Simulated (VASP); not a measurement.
# MgCd3 (Fm-3m) in VASP: further runs

One crystal, MgCd3, is run at these levels: PBEsol; tasks: relaxation of cell and atoms.

All numbers are computed with VASP 6.6.1; they aren't measurements. Logs are shortened: lines on timing, memory, paths and dates and some standing lists are left out, and cuts for length are marked.

### 1 The structure

Symmetry: Fm-3m, No. 225, cubic system. The conventional cell has a = 7.081 Å, b = 7.081 Å, c = 7.081 Å, α = 90.00°, β = 90.00°, γ = 90.00°. Mg (site symmetry m-3m) has 8 Cd at 3.07 Å as nearest neighbours. Around Cd (site symmetry m-3m) lie 8 Cd at 3.07 Å. Cd (site symmetry -43m) has 4 Mg at 3.07 Å and 4 Cd at 3.07 Å as nearest neighbours.

The cell comes from a database or a generator and needn't be the stable form of this composition.

### 2 Relaxation of cell and atoms, PBEsol

Contents of INCAR:

```
SYSTEM = MgCd3
PREC = Accurate ; ENCUT = 600
EDIFF = 1E-6 ; ISMEAR = 1
SIGMA = 0.1 ; LREAL = .FALSE.
LASPH = .TRUE. ; NELM = 100
ALGO = Normal ; ISIF = 3
LWAVE = .FALSE. ; LCHARG = .FALSE.
GGA = PS ; IBRION = 2
NSW = 80 ; EDIFFG = -0.05
```

Contents of KPOINTS:

```
regular mesh
0
G
  5 5 5
  0 0 0
```

Contents of POSCAR:

```
MgCd3
1.0
    0.0000000000      3.5403250000      3.5403250000
    3.5403250000      0.0000000000      3.5403250000
    3.5403250000      3.5403250000      0.0000000000
Mg Cd
1 3
Direct
    0.5000000000      0.5000000000      0.5000000000
    0.0000000000      0.0000000000      0.0000000000
    0.2500000000      0.2500000000      0.2500000000
    0.7500000000      0.7500000000      0.7500000000
```

Potentials or basis: VASP PAW PBE potentials, release 64 (Mg, Cd).

Started as:

```console
cat potpaw_PBE.64/Mg/POTCAR potpaw_PBE.64/Cd/POTCAR > POTCAR
mpirun -np 1 vasp_std > vasp.out
```

OUTCAR:

```text
SYSTEM = MgCd3
   PREC = Accurate
   ENCUT = 600
   EDIFF = 1E-6
   ISMEAR = 1
   LREAL = .FALSE.
   LASPH = .TRUE.
   NELM = 100
   ISIF = 3
   GGA = PS
   IBRION = 2
   NSW = 80
   EDIFFG = -0.05

 ion  position               nearest neighbor table
   1  0.500  0.500  0.500-   3 3.07   3 3.07   3 3.07   3 3.07   4 3.07   4 3.07   4 3.07   4 3.07
                             2 3.54   2 3.54   2 3.54   2 3.54   2 3.54   2 3.54
   2  0.000  0.000  0.000-   4 3.07   4 3.07   4 3.07   3 3.07   4 3.07   3 3.07   3 3.07   3 3.07
                             1 3.54   1 3.54   1 3.54   1 3.54   1 3.54   1 3.54
   3  0.250  0.250  0.250-   2 3.07   2 3.07   2 3.07   1 3.07   2 3.07   1 3.07   1 3.07   1 3.07
                             4 3.54   4 3.54   4 3.54   4 3.54   4 3.54   4 3.54
   4  0.750  0.750  0.750-   1 3.07   1 3.07   1 3.07   1 3.07   2 3.07   2 3.07   2 3.07   2 3.07
                             3 3.54   3 3.54   3 3.54   3 3.54   3 3.54   3 3.54

  LATTYP: Found a face centered cubic cell.
 ALAT       =     7.0806500000

  Lattice vectors:

 A1 = (   0.0000000000,   3.5403250000,   3.5403250000)
 A2 = (   3.5403250000,   0.0000000000,   3.5403250000)
 A3 = (   3.5403250000,   3.5403250000,   0.0000000000)

Analysis of symmetry for initial positions (statically):
=====================================================================
 Subroutine PRICEL returns:
 Original cell was already a primitive cell.

 Routine SETGRP: Setting up the symmetry group for a
 face centered cubic supercell.

 Subroutine GETGRP returns: Found 48 space group operations
 (whereof 48 operations were pure point group operations)
 out of a pool of 48 trial point group operations.

The static configuration has the point symmetry O_h .

Analysis of symmetry for dynamics (positions and initial velocities):
=====================================================================
 Subroutine PRICEL returns:
 Original cell was already a primitive cell.

 Routine SETGRP: Setting up the symmetry group for a
 face centered cubic supercell.

 Subroutine GETGRP returns: Found 48 space group operations
 (whereof 48 operations were pure point group operations)
 out of a pool of 48 trial point group operations.

The dynamic configuration has the point symmetry O_h .

 Subroutine INISYM returns: Found 48 space group operations
 (whereof 48 operations are pure point group operations),
 and found     1 'primitive' translations

----------------------------------------------------------------------------------------

                                     Primitive cell

  volume of cell :      88.7482

  direct lattice vectors                    reciprocal lattice vectors
     0.000000000  3.540325000  3.540325000    -0.141229972  0.141229972  0.141229972
     3.540325000  0.000000000  3.540325000     0.141229972 -0.141229972  0.141229972
     3.540325000  3.540325000  0.000000000     0.141229972  0.141229972 -0.141229972

  length of vectors
     5.006775630  5.006775630  5.006775630     0.244617487  0.244617487  0.244617487

  position of ions in fractional coordinates (direct lattice)
     0.500000000  0.500000000  0.500000000
     0.000000000  0.000000000  0.000000000
     0.250000000  0.250000000  0.250000000
     0.750000000  0.750000000  0.750000000

  ion indices of the primitive-cell ions
   primitive index   ion index
                 1           1
                 2           2
                 3           3
                 4           4

----------------------------------------------------------------------------------------

 KPOINTS: regular mesh
[... 58 lines left out ...]
   NFREE  =      1    steps in history (QN), initial steepest desc. (CG)
   ISIF   =      3    stress and relaxation
   ISYM   =      2    0-nonsym 1-usesym 2-fastsym
   POTIM  = 0.5000    time-step for ionic-motion
   TEBEG  =    0.0;   TEEND  =   0.0 temperature during run
   PSTRESS=    0.0 pullay stress
   NELECT =      38.0000    total number of electrons
   NUPDOWN=      -1.0000    fix difference up-down
   EMIN   =  10.00;   EMAX   =-10.00  energy-range for DOS
   EFERMI =   0.00;   METHOD = LEGACY
   ISMEAR =     1;   SIGMA  =   0.10  broadening in eV -4-tet -1-fermi 0-gaus
   EFERMI_NEDOS =   21; number of points for ismear=-14 and -15
   IALGO  =     38    algorithm
   IMIX   =      4    mixing-type and parameters
     AMIX     =   0.40;   BMIX     =  1.00
     AMIX_MAG =   1.60;   BMIX_MAG =  1.00
  volume/ion in A,a.u.               =      22.19       149.73
  Fermi-wavevector in a.u.,A,eV,Ry     =   1.233908  2.331749 20.715275  1.522530
  Thomas-Fermi vector in A             =   2.368620
   LORBIT       =      0    0 simple, 1 ext, 2 COOP (PROOUT), +10 PAW based schemes
   GGA     = PS    functional components
   LHFCALC =     F    Hartree Fock is set to
   AEXX    =    0.0000 exact exchange contribution
   IVDW    =     0    specifies the selected vdW correction
   LEPSILON=     F    determine dielectric tensor
   LRPA    =     F    only Hartree local field effects (RPA)
 conjugate gradient relaxation of ions
 non-spin polarized calculation
 Methfessel and Paxton  Order N= 1 SIGMA  =   0.10
  energy-cutoff  :      600.00
  volume of cell :       88.75
 maximum number of plane-waves:      2977
   NGX = 19   NGY = 19   NGZ = 19

--------------------------------------- Ionic step        1  -------------------------------------------

 number of electron      38.0000002 magnetization

 Free energy of the ion-electron system (eV)
  ---------------------------------------------------
  ext. energy  EPLUGINS =         0.00000000
  ---------------------------------------------------
  free energy    TOTEN  =        -5.36081492 eV

  energy without entropy =       -5.36309507  energy(sigma->0) =       -5.36157497

------------------------ aborting loop because EDIFF is reached ----------------------------------------

  FORCE on cell =-STRESS in cart. coord.  units (eV):
  Direction    XX          YY          ZZ          XY          YZ          ZX
  --------------------------------------------------------------------------------------
  -------------------------------------------------------------------------------------
  Total       -1.6738623     -1.6738623     -1.6738623     -0.0000000     -0.0000000      0.0000000
  in kB      -30.2183615    -30.2183615    -30.2183615     -0.0000000     -0.0000000      0.0000000
  external PRESSURE =     -30.2183615 kB  Pullay stress =       0.0000000 kB

 VOLUME and BASIS-vectors are now :
 -----------------------------------------------------------------------------
  energy-cutoff  :      600.00
  volume of cell :       88.75
      direct lattice vectors                 reciprocal lattice vectors
     0.000000000  3.540325000  3.540325000    -0.141229972  0.141229972  0.141229972
     3.540325000  0.000000000  3.540325000     0.141229972 -0.141229972  0.141229972
     3.540325000  3.540325000  0.000000000     0.141229972  0.141229972 -0.141229972

 POSITION                                       TOTAL-FORCE (eV/Angst)
 -----------------------------------------------------------------------------------
      3.54033      3.54033      3.54033         0.000000     -0.000000     -0.000000
      0.00000      0.00000      0.00000        -0.000000     -0.000000     -0.000000
      1.77016      1.77016      1.77016        -0.000000     -0.000000     -0.000000
      5.31049      5.31049      5.31049         0.000000      0.000000      0.000000
 -----------------------------------------------------------------------------------
    total drift:                               -0.000000     -0.000000      0.000000

  FREE ENERGIE OF THE ION-ELECTRON SYSTEM (eV)
  ---------------------------------------------------
  free  energy   TOTEN  =        -5.3608149250 eV

  energy  without entropy=       -5.3630950682  energy(sigma->0) =       -5.36157497

--------------------------------------- Ionic step        2  -------------------------------------------

 number of electron      38.0000004 magnetization

 Free energy of the ion-electron system (eV)
  ---------------------------------------------------
  ext. energy  EPLUGINS =         0.00000000
  ---------------------------------------------------
  free energy    TOTEN  =        -5.41609637 eV

  energy without entropy =       -5.41779534  energy(sigma->0) =       -5.41666269

 E-fermi :   3.0651     XC(G=0): -10.7623

 val. band max:        3.0555586559   @ k =   0.2000   0.2000   0.0000
 cond. band min:       3.0898394900   @ k =   0.4000   0.4000   0.0000
 fundamental gap:      0.0342808341
 Fermi energy:         3.0651248188

 k-point     1 :       0.0000    0.0000    0.0000
  band No.  band energies     occupation
      1      -6.4866      2.00000
      2      -6.4866      2.00000
      3      -6.1985      2.00000
      4      -6.1985      2.00000
      5      -6.1985      2.00000
      6      -6.1676      2.00000
[... 249 lines left out ...]
     22       5.6490      0.00000
     23       8.3171      0.00000

------------------------ aborting loop because EDIFF is reached ----------------------------------------

  FORCE on cell =-STRESS in cart. coord.  units (eV):
  Direction    XX          YY          ZZ          XY          YZ          ZX
  --------------------------------------------------------------------------------------
  -------------------------------------------------------------------------------------
  Total       -0.0661458     -0.0661458     -0.0661458      0.0000000      0.0000000     -0.0000000
  in kB       -1.2694773     -1.2694773     -1.2694773      0.0000000      0.0000000     -0.0000000
  external PRESSURE =      -1.2694773 kB  Pullay stress =       0.0000000 kB

 VOLUME and BASIS-vectors are now :
 -----------------------------------------------------------------------------
  energy-cutoff  :      600.00
  volume of cell :       83.48
      direct lattice vectors                 reciprocal lattice vectors
    -0.000000000  3.468853309  3.468853309    -0.144139851  0.144139851  0.144139851
     3.468853309 -0.000000000  3.468853309     0.144139851 -0.144139851  0.144139851
     3.468853309  3.468853309 -0.000000000     0.144139851  0.144139851 -0.144139851

 POSITION                                       TOTAL-FORCE (eV/Angst)
 -----------------------------------------------------------------------------------
      3.46885      3.46885      3.46885         0.000000      0.000000      0.000000
      3.46885      6.93771      3.46885         0.000000      0.000000      0.000000
      1.73443      1.73443      1.73443        -0.000000      0.000000      0.000000
      5.20328      5.20328      5.20328        -0.000000     -0.000000     -0.000000
 -----------------------------------------------------------------------------------
    total drift:                               -0.000000     -0.000000      0.000000

  FREE ENERGIE OF THE ION-ELECTRON SYSTEM (eV)
  ---------------------------------------------------
  free  energy   TOTEN  =        -5.4160963675 eV

  energy  without entropy=       -5.4177953371  energy(sigma->0) =       -5.41666269

 reached required accuracy - stopping structural energy minimisation
```

It took 32 s on 1 thread of Intel Xeon Platinum 8375C at 2.90GHz (Ice Lake), shared host; peak memory 0.25 GiB.

What came out:

```
Free energy                            : -5.4161 eV
Relaxed volume                         : 20.87 Å³/atom
Relaxed cell                           : a = 4.906 Å, b = 4.906 Å, c = 4.906 Å, α = 60.00°, β = 60.00°, γ = 60.00°
Space group after relaxing (to 0.05 Å) : Fm-3m (No. 225)
Energy gained by relaxing              : 13.8 meV/atom
Ionic steps                            : 2
Pressure after relaxing                : -0.1 GPa
Band gap on the k mesh                 : none (metal or under the smearing width)
```

The path:
| step | energy change (eV) | largest force (eV/Å) | pressure (GPa) | volume (Å³) |
| --- | --- | --- | --- | --- |
| 1 | 0.0000 | 0.0000 | -3.02 | 88.75 |
| 2 | -0.0553 | 0.0000 | -0.13 | 83.48 |

Final structure:
```
Mg Cd
1.0
     0.00000    3.46885    3.46885
     3.46885    0.00000    3.46885
     3.46885    3.46885    0.00000
Mg Cd
1 3
Direct
  0.50000 0.50000 0.50000
  0.00000 0.00000 0.00000
  0.25000 0.25000 0.25000
  0.75000 0.75000 0.75000
```

Caveat: the PAW data sets were made with another functional, which shifts forces and pressure a little; the relaxation stopped at a loose force limit of 0.05 eV/Å, so its end isn't a converged minimum.

### 3 Relaxation of cell and atoms, PBEsol, target pressure 2 GPa, at which the enthalpy is minimised

Contents of INCAR:

```
PREC = Accurate
ENCUT = 600
EDIFF = 1E-6
ISMEAR = 1
SIGMA = 0.1
LREAL = False
LASPH = True
NELM = 100
ALGO = Normal
ISIF = 3
LWAVE = False
LCHARG = False
GGA = PS
IBRION = 2
NSW = 80
EDIFFG = -0.05
PSTRESS = 20.0
```

Contents of KPOINTS:

```
regular mesh
0
Gamma
  5 5 5
```

POSCAR is that of step 2.

Potentials or basis: VASP PAW PBE potentials, release 64 (Mg, Cd).

Started as:

```console
cat potpaw_PBE.64/Mg/POTCAR potpaw_PBE.64/Cd/POTCAR > POTCAR
mpirun -np 1 vasp_std > vasp.out
```

Wall time 41 s (1 thread of Intel Xeon Platinum 8375C at 2.90GHz (Ice Lake), shared host); peak memory 0.25 GiB.

It converged, with:

```
Free energy                                            : -5.3998 eV
Relaxed volume                                         : 20.15 Å³/atom
Relaxed cell                                           : a = 4.849 Å, b = 4.849 Å, c = 4.849 Å, α = 60.00°, β = 60.00°, γ = 60.00°
Space group after relaxing (to 0.05 Å)                 : Fm-3m (No. 225)
Energy change on relaxing (the enthalpy is what falls) : -9.7 meV/atom
Ionic steps                                            : 3
Pressure after relaxing                                : 2.0 GPa
Band gap on the k mesh                                 : none (metal or under the smearing width)
```

Step by step:
```csv
step,energy change (eV),largest force (eV/Å),pressure (GPa),volume (Å³)
1,0.0000,0.0000,-3.02,88.75
2,-0.0322,0.0000,2.42,80.11
3,-0.0390,0.0000,2.01,80.60
```

Final structure:
```
Mg Cd
1.0
     0.00000    3.42850    3.42850
     3.42850    0.00000    3.42850
     3.42850    3.42850    0.00000
Mg Cd
1 3
Direct
  0.50000 0.50000 0.50000
  0.00000 0.00000 0.00000
  0.25000 0.25000 0.25000
  0.75000 0.75000 0.75000
```

Levels at points of the mesh, in eV from the Fermi level:
```
           k point  band 17  band 18  band 19  band 20  band 21  band 22
(0.00, 0.00, 0.00)     1.42     1.48     1.48     1.48     2.28     2.49
```

Caveat: the cell is relaxed towards a set pressure, so the enthalpy falls and the energy may rise; the PAW data sets were made with another functional, which shifts forces and pressure a little; the relaxation stopped at a loose force limit of 0.05 eV/Å, so its end isn't a converged minimum.
